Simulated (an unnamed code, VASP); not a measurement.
# Cross-check of Al2O3 (liquid Al2O3 at 2400 K) between VASP and the unnamed code

Wanted: the spread between two codes on one cell, functional and k mesh. The cell is taken from a series of runs on this material, whose earlier steps may have relaxed, scaled, displaced or heated it; both programs get it as it stands.

Program: the unnamed code. Level of theory: plane waves, with VASP 6.6.1 beside it; single point at PBE. Results are calculated unless marked as measured.

**1. Set-up**

The cell holds 210 atoms: 84 Al and 126 O. Cell: a = 13.450 Å, b = 13.450 Å, c = 13.450 Å, α = 90.0°, β = 90.0°, γ = 90.0°. As first built, before any earlier steps moved the atoms (in the runner's words): 210 atoms (84 Al, 126 O) placed at random at 2.92 g/cm^3, melted at 4500 K for 20 ps at fixed volume with the Morse and Coulomb pair potential with partial charges (Pedone, Malavasi, Menziani, Cormack and Segre, J. Phys. Chem. B 110, 11780 (2006)). Snapshot at the end of a hold of 20 ps at 2400 K and fixed volume. The density is a measured one.

**2. VASP: single point, PBE**

With cell and atoms fixed, the geometry can't cause a difference; cores, projectors, grids and the points listed under the comparison can.

Lines of VASP's logs that name or quote its potential files are left out.

INCAR

```
SYSTEM = Al2O3
PREC = Accurate
ENCUT = 520
EDIFF = 1E-05
NELM = 100
ISMEAR = -1
SIGMA = 0.05
LREAL = Auto
ALGO = Fast
GGA = PE
NBANDS = 651
LORBIT = 11
LWAVE = .FALSE.
LCHARG = .FALSE.
ISIF = 2
```

POSCAR

```
Al2O3
1.0
   13.4504000000      0.0000000000      0.0000000000
    0.0000000000     13.4504000000      0.0000000000
    0.0000000000      0.0000000000     13.4504000000
Al O
84 126
Direct
    0.6497600000      0.3928000000      0.2266200000
    0.6499700000      0.1176900000      0.7121900000
    0.3137600000      0.7086200000      0.3056100000
    0.2039400000      0.2683800000      0.1167600000
    0.7057300000      0.5701100000      0.8827200000
    0.9058400000      0.2364200000      0.0716700000
    0.1867700000      0.4450800000      0.6045600000
    0.9380400000      0.9958600000      0.1228100000
    0.8733900000      0.0821700000      0.8517500000
    0.3414700000      0.6749000000      0.7636100000
    0.3243700000      0.0693400000      0.8741300000
    0.1010700000      0.7480200000      0.7621500000
    0.5176300000      0.8863400000      0.3611000000
    0.6077300000      0.3415600000      0.6934700000
    0.6484100000      0.9310500000      0.9872300000
    0.3431000000      0.8906200000      0.7359000000
    0.6862400000      0.7405400000      0.2947500000
    0.1563400000      0.2872200000      0.4843300000
    0.7572500000      0.0167400000      0.3590500000
    0.6172800000      0.6968600000      0.9647400000
    0.3817100000      0.5578300000      0.5903100000
    0.1246000000      0.9330200000      0.5092400000
    0.1570100000      0.8591800000      0.2433500000
    0.2314200000      0.7268200000      0.9755600000
    0.9484700000      0.6582600000      0.3431800000
    0.8168900000      0.2716200000      0.7222100000
    0.7396200000      0.8962100000      0.1770600000
    0.3172100000      0.5410600000      0.9741400000
    0.9938200000      0.6702000000      0.5944600000
    0.9364900000      0.4651800000      0.4651600000
[... 174 atom lines left out ...]
    0.8349600000      0.5897600000      0.8224000000
    0.0269000000      0.5082200000      0.8986900000
    0.6736600000      0.2112700000      0.6226600000
    0.0567100000      0.3138000000      0.5759400000
    0.3672700000      0.6193000000      0.2177100000
    0.6414600000      0.4389500000      0.0914100000
```

KPOINTS

```
Automatic mesh
0
Gamma
1 1 1
0 0 0
```

Potentials, in the order of the species: Al and O (PBE family, release 64).

Launch:

```
$ export OMP_NUM_THREADS=5
$ mpirun -np 1 vasp_gam
```

Numbers of over 12 decimals in the logs are rounded to 6 here.

What it wrote:

```text
[banner, memory and clock lines left out]
running    1 mpi-ranks, on    1 nodes
[...]
Offloading initialized ...    1 GPUs detected
[...]
LDA part: xc-table for (Slater+PW92), standard interpolation
 POSCAR, INCAR and KPOINTS ok, starting setup
[...]
entering main loop
       N       E                     dE             d eps       ncg     rms          rms(c)
DAV:   1     0.865504813908E+04    0.86550E+04   -0.58330E+05  1310   0.151E+03
DAV:   2    -0.859774547861E+03   -0.95148E+04   -0.91247E+04  1593   0.360E+02
DAV:   3    -0.167849539548E+04   -0.81872E+03   -0.81101E+03  1516   0.111E+02
DAV:   4    -0.169476296349E+04   -0.16268E+02   -0.16182E+02  1516   0.170E+01
[...]
RMM:  14    -0.143905380787E+04   -0.17336E-03   -0.15700E-03  1612   0.415E-02    0.353E-02
RMM:  15    -0.143905386004E+04   -0.52174E-04   -0.40091E-04  1634   0.203E-02    0.218E-02
RMM:  16    -0.143905386857E+04   -0.85261E-05   -0.84231E-05  1449   0.111E-02
   1 F= -.14390539E+04 E0= -.14390538E+04  d E =-.626391E-04
```

From OUTCAR (step 2):

```text
  FREE ENERGIE OF THE ION-ELECTRON SYSTEM (eV)
  ---------------------------------------------------
  free  energy   TOTEN  =     -1439.0538685654 eV

  energy  without entropy=    -1439.0538059263  energy(sigma->0) =    -1439.05383725

[... 2 further parts left out ...]
[key lines of the parts left out:]
E-fermi :   5.3043
```

The run ends at a pressure of 6.33 GPa, with forces up to 12 eV/Å.

**3. The unnamed code: single point, PBE**

The unnamed code runs on its default PAW (the set named soft_2) files.

The same cell, functional, mesh and smearing now go to the unnamed code, which takes its cutoff from its data sets.

input.yaml

```yaml
crystal:
  lattice:
    - [13.4504, 0.0, 0.0]
    - [0.0, 13.4504, 0.0]
    - [0.0, 0.0, 13.4504]
  atoms:
    - { symbol: Al, position: [0.64976, 0.3928, 0.22662] }
    - { symbol: Al, position: [0.64997, 0.11769, 0.71219] }
    - { symbol: Al, position: [0.31376, 0.70862, 0.30561] }
    - { symbol: Al, position: [0.20394, 0.26838, 0.11676] }
    - { symbol: Al, position: [0.70573, 0.57011, 0.88272] }
    - { symbol: Al, position: [0.90584, 0.23642, 0.07167] }
    - { symbol: Al, position: [0.18677, 0.44508, 0.60456] }
    - { symbol: Al, position: [0.93804, 0.99586, 0.12281] }
    - { symbol: Al, position: [0.87339, 0.08217, 0.85175] }
    - { symbol: Al, position: [0.34147, 0.6749, 0.76361] }
    - { symbol: Al, position: [0.32437, 0.06934, 0.87413] }
    - { symbol: Al, position: [0.10107, 0.74802, 0.76215] }
    - { symbol: Al, position: [0.51763, 0.88634, 0.3611] }
    - { symbol: Al, position: [0.60773, 0.34156, 0.69347] }
    - { symbol: Al, position: [0.64841, 0.93105, 0.98723] }
    - { symbol: Al, position: [0.3431, 0.89062, 0.7359] }
    - { symbol: Al, position: [0.68624, 0.74054, 0.29475] }
    - { symbol: Al, position: [0.15634, 0.28722, 0.48433] }
    - { symbol: Al, position: [0.75725, 0.01674, 0.35905] }
    - { symbol: Al, position: [0.61728, 0.69686, 0.96474] }
    - { symbol: Al, position: [0.38171, 0.55783, 0.59031] }
    - { symbol: Al, position: [0.1246, 0.93302, 0.50924] }
    - { symbol: Al, position: [0.15701, 0.85918, 0.24335] }
    - { symbol: Al, position: [0.23142, 0.72682, 0.97556] }
    - { symbol: Al, position: [0.94847, 0.65826, 0.34318] }
    - { symbol: Al, position: [0.81689, 0.27162, 0.72221] }
    - { symbol: Al, position: [0.73962, 0.89621, 0.17706] }
    - { symbol: Al, position: [0.31721, 0.54106, 0.97414] }
    - { symbol: Al, position: [0.99382, 0.6702, 0.59446] }
    - { symbol: Al, position: [0.93649, 0.46518, 0.46516] }
[... 174 atom lines left out ...]
    - { symbol: O, position: [0.83496, 0.58976, 0.8224] }
    - { symbol: O, position: [0.0269, 0.50822, 0.89869] }
    - { symbol: O, position: [0.67366, 0.21127, 0.62266] }
    - { symbol: O, position: [0.05671, 0.3138, 0.57594] }
    - { symbol: O, position: [0.36727, 0.6193, 0.21771] }
    - { symbol: O, position: [0.64146, 0.43895, 0.09141] }
kpoints:
  mp_grid: { grid: [1, 1, 1] }
hamiltonian:
  xc: pbe
scf:
  occupations: { method: fermi_dirac, width: 0.05 }
output:
  forces: true
  stress: true
  populations: intrinsic
  dos:
    method: { smearing: { sigma: 0.15 } }
    de: 0.1
    projected: { site_lists: { Al: [Al], O: [O] } }
  eigenvalues: true
  write_density: true
  write_potential: true
  volumetric_format: npy
```

Launch:

```
$ dft run input.yaml --threads 16 --pin off --max-ram 31232MiB --backend cpu --events-out ev --progress --plain --runs-dir out
```

What it wrote:

```text
Engine: dft, x86_64-unknown-linux-gnu
Pseudopotentials: kind: paw
Pseudopotential: Al, paw, valence charge 3, recommended cutoff 420 eV (normal), Al.paw
Pseudopotential: O, paw, valence charge 6, recommended cutoff 420 eV (normal), O.paw
Functional definition: PBE
  parameter kappa = 0.804
  parameter beta = 0.066725
  exchange = pbe_x(kappa = kappa, mu = beta*pi^2/3)
  correlation = pbe_c(beta = beta)
Crystal: 210 atoms, lattice volume = 2433.356 Å³
Basis set: ecut = 420 eV, 47497 PW (Γ), exchange–correlation on 180×180×180 points (8 copies of the dense FFT grid, shifted against one another)
Bands: 714, of which v1, the nominal top of the filled ones, is band 504 counted from 1 (503 counted from 0)
Symmetry: 1 space group operations
Space group: P1 (ITA 1), of the structure as read, at distance tolerance 1.3e-4 Å
k-points: 1
Non-local potential: Al, projectors of the file, l = 0: 2, l = 1: 2, l = 2: 1
Non-local potential: O, projectors of the file, l = 0: 2, l = 1: 2, l = 2: 1
PAW form: soft (Blöchl's): semilocal exchange-correlation on the pseudo side does not see the compensation charge
PAW one-centre angular grid: Al, 110 points (default); XC on 64 Gauss nodes
PAW one-centre angular grid: O, 110 points (default); XC on 64 Gauss nodes
Initial density: superposition of atomic densities (neutral atoms: chi_scale 0, normalization atom), corrected by the library's trained network
Initial wavefunctions: pseudopotential atomic-orbital guess
Functional: x = pbe(κ = 0.804, μ = 0.219515), c = pbe(β = 0.066725)
SCF iter   1: F=—  HF=-116830.749028 eV  |F-HF|=—  |Δ(HF+E_count)|=         —  Δρ=3.52e-3  dr2=4.68e-1  ethr=1.77e-3  ⟨swp⟩=6.0  Hψ=3203  notcnv=0  defer=76
preconditioner: auto → Resta (q_TF=auto, 2.356 Å⁻¹)  ε∞=3.7  [insulator: Δε(μ)=1.434 eV  Ē_g=14.570 eV  σ=0.050 eV  W_gap=1.00  n_scr=514 (ndim 8)  ℏωp=23.9 eV  f_vac=0.036  D(μ)=0.00/eV (n_scr^D=0)  ε∞_Penn≈3.7]
SCF iter   2: F=—  HF=-116830.679545 eV  |F-HF|=—  |Δ(HF+E_count)|=   6.95e-2  Δρ=1.94e-3  dr2=1.12e-1  ethr=4.64e-5  ⟨swp⟩=2.0  Hψ=1215  notcnv=0  defer=201
SCF iter   3: F=—  HF=-116830.674522 eV  |F-HF|=—  |Δ(HF+E_count)|=   5.02e-3  Δρ=9.43e-4  dr2=3.62e-2  ethr=1.12e-5  ⟨swp⟩=2.0  Hψ=919  notcnv=0  defer=201
SCF iter   4: F=—  HF=-116830.670577 eV  |F-HF|=—  |Δ(HF+E_count)|=   3.95e-3  Δρ=3.48e-4  dr2=3.10e-3  ethr=3.59e-6  ⟨swp⟩=2.0  Hψ=918  notcnv=0  defer=201
SCF iter   5: F=—  HF=-116830.670662 eV  |F-HF|=—  |Δ(HF+E_count)|=   8.48e-5  Δρ=2.16e-4  dr2=1.06e-3  ethr=3.07e-7  ⟨swp⟩=2.0  Hψ=1237  notcnv=0  defer=203
SCF iter   6: F=—  HF=-116830.670672 eV  |F-HF|=—  |Δ(HF+E_count)|=   9.71e-6  Δρ=5.65e-5  dr2=7.73e-5  ethr=1.05e-7  ⟨swp⟩=2.0  Hψ=926  notcnv=0  defer=203
SCF iter   7: F=—  HF=-116830.672470 eV  |F-HF|=—  |Δ(HF+E_count)|=   1.80e-3  Δρ=3.28e-5  dr2=2.47e-5  ethr=7.67e-9  ⟨swp⟩=2.0  Hψ=1015  notcnv=0  defer=203
SCF iter   8: F=—  HF=-116830.672478 eV  |F-HF|=—  |Δ(HF+E_count)|=   8.19e-6  Δρ=1.14e-5  dr2=3.36e-6  ethr=2.45e-9  ⟨swp⟩=2.0  Hψ=918  notcnv=0  defer=203
SCF iter   9: F=—  HF=-116830.672481 eV  |F-HF|=—  |Δ(HF+E_count)|=   2.87e-6  Δρ=7.90e-6  dr2=1.45e-6  ethr=3.33e-10  ⟨swp⟩=2.0  Hψ=1015  notcnv=0  defer=203
SCF iter  10: F=—  HF=-116830.672481 eV  |F-HF|=—  |Δ(HF+E_count)|=   9.79e-8  Δρ=2.31e-6  dr2=1.31e-7  ethr=1.44e-10  ⟨swp⟩=2.0  Hψ=973  notcnv=0  defer=203
SCF iter  11: F=-116830.672481 eV  HF=-116830.672481 eV  |F-HF|=5.68e-9  |Δ(HF+E_count)|=   1.13e-7  Δρ=1.46e-6  dr2=4.98e-8  ethr=9.92e-12  ⟨swp⟩=19.0  Hψ=5568  notcnv=0
SCF 1 converged in 11 iterations: F = -116830.672481 eV  dr2 = 4.98e-8
  greatest PAW one-centre occupation: 0.875 electrons in one spin orbital (limit 2), on the O atom at site 110 (counted from 0), in its partial waves of l = 0
SCF converged after 11 iterations
Free energy (F): -116830.672481 eV
Harris-Foulkes:  -116830.672481 eV  (|F-HF|=5.68e-9)
Internal energy: -116830.672425 eV  (E = F + TS)
E sigma→0 (E₀):  -116830.672453 eV
Entropy (-TS):   -0.000056 eV (-0.000 meV/atom)
Fermi energy:    6.488435 eV
--- Per-component energies (eV) ---
  E_band       = -1971.031764
  E_kinetic    = 24532.209175
  E_local      = -57004.161233  (includes V_loc(G=0)·N_el)
  E_nonlocal   = 6890.604382
  E_hartree    = 21481.021029
  E_xc         = -12754.332307
  E_vxc        = -14449.604523  (∫ρ·V_xc dr)
  E_paw        = -59262.908407  (= ΣΔE_a)
  E_vpaw       = -4902.443326  (= ΣTr[D̂ρ^β])
  E_aug_tail   = 0.316252  (compensation charges beyond the density's cutoff)
  E_ewald      = -40713.421315
  E_smearing   = -0.000056  (= −TS)
  E_closure    = 0.000000  (closes the sum)
  Σ components = -116830.672481   (vs F -116830.672481, Δ=0.00e0)
--- Forces (eV/Å), atoms counted from 1 ---
  atom   1  Al    -8.26720266     3.24812516    -7.13813546
  atom   2  Al     0.51461953     1.18590169     3.78177344
  atom   3  Al     0.98308936    -2.34617371     3.97369876
[...]
--- intrinsic populations: 210 sites ---
  site symbol       q [e]
     0     Al      1.6635
     1     Al      1.6917
     2     Al      1.7119
     3     Al      1.6272
     4     Al      1.6918
     5     Al      1.6537
     6     Al      1.6251
     7     Al      1.6614
     8     Al      1.6435
     9     Al      1.6548
    10     Al      1.6523
    11     Al      1.7192
    12     Al      1.6861
    13     Al      1.5764
    14     Al      1.7346
    15     Al      1.6442
    16     Al      1.6782
    17     Al      1.7476
    18     Al      1.6962
    19     Al      1.6388
    20     Al      1.6504
    21     Al      1.6012
    22     Al      1.6053
    23     Al      1.6204
[...]
202      O      6.8793
   203      O      6.8902
   204      O      6.8685
   205      O      6.8746
   206      O      6.8844
   207      O      6.8587
   208      O      6.8448
   209      O      6.8513
  spilling = 0.000000 (of n_electrons = 1008.000000)
```

It took 13 s on 16 threads of AMD EPYC 9R45 (Zen 5), shared host; peak memory 4.3 GiB.

**4. Comparison**

Known differences besides the potentials themselves: the cutoff is 420 eV in the unnamed code and 520 eV in VASP (PREC = Accurate, projectors in real space); VASP leaves aspherical gradient terms in its spheres out (LASPH is not set), the unnamed code keeps them. Total energies have different zeros and are not compared.

Both answers:

| quantity | unnamed code | VASP | difference |
| --- | --- | --- | --- |
| pressure (GPa) | 6.21 | 6.33 | -0.12 |
| gap on the k mesh (eV) | 1.063 | 1.051 | +0.011 |

Forces on 9 of the 210 atoms, those with the largest forces and the largest differences (eV/Å; atoms numbered as in POSCAR):

```csv
atom,"unnamed code x, y, z","VASP x, y, z"
Al1,"-8.267, 3.248, -7.138","-8.382, 3.313, -7.223"
Al16,"-3.893, -3.254, -7.973","-3.898, -3.259, -8.054"
Al20,"-4.880, 6.500, -4.231","-4.887, 6.537, -4.314"
Al22,"8.302, -1.036, -6.418","8.363, -1.055, -6.481"
Al32,"-3.346, 8.645, 1.205","-3.399, 8.748, 1.207"
O97,"-8.291, 2.594, -4.265","-8.423, 2.636, -4.319"
O114,"5.009, -3.114, 1.025","5.127, -3.184, 1.085"
O151,"9.115, 3.106, 6.654","9.208, 3.162, 6.756"
O177,"4.042, -2.351, 6.598","4.130, -2.408, 6.716"
```

The forces differ by 34 meV/Å r.m.s., which is 1.3 % of the r.m.s. force of 2.58 eV/Å (both taken over all components). A gap on the mesh is an upper bound, since the band edges may lie between its points.

**5. What came out**

| Property | Result |
| --- | --- |
| r.m.s. force difference (single point, PBE) | 1.3 % of the r.m.s. force |

What this shows: The r.m.s. force difference is 1.3 % of the r.m.s. force (single point, PBE), within the 3 % picked in this series as the mark of a large difference. Such differences can come from data sets, numerical settings and the points named under the comparisons, not from the functional's error against experiment.

[Lines on the potential files, build, host, timing and source positions are cut from VASP's logs without a mark.]

[Logs are printed without paths, hosts, clocks, repeated set-up lines and the standing remarks that a program may print on its own settings, such as how far it seeks lower states.]

[Hosts, paths, dates, database ids (printed as entryN), source tags and the programs' standing remarks are cut or masked in the printed files.]
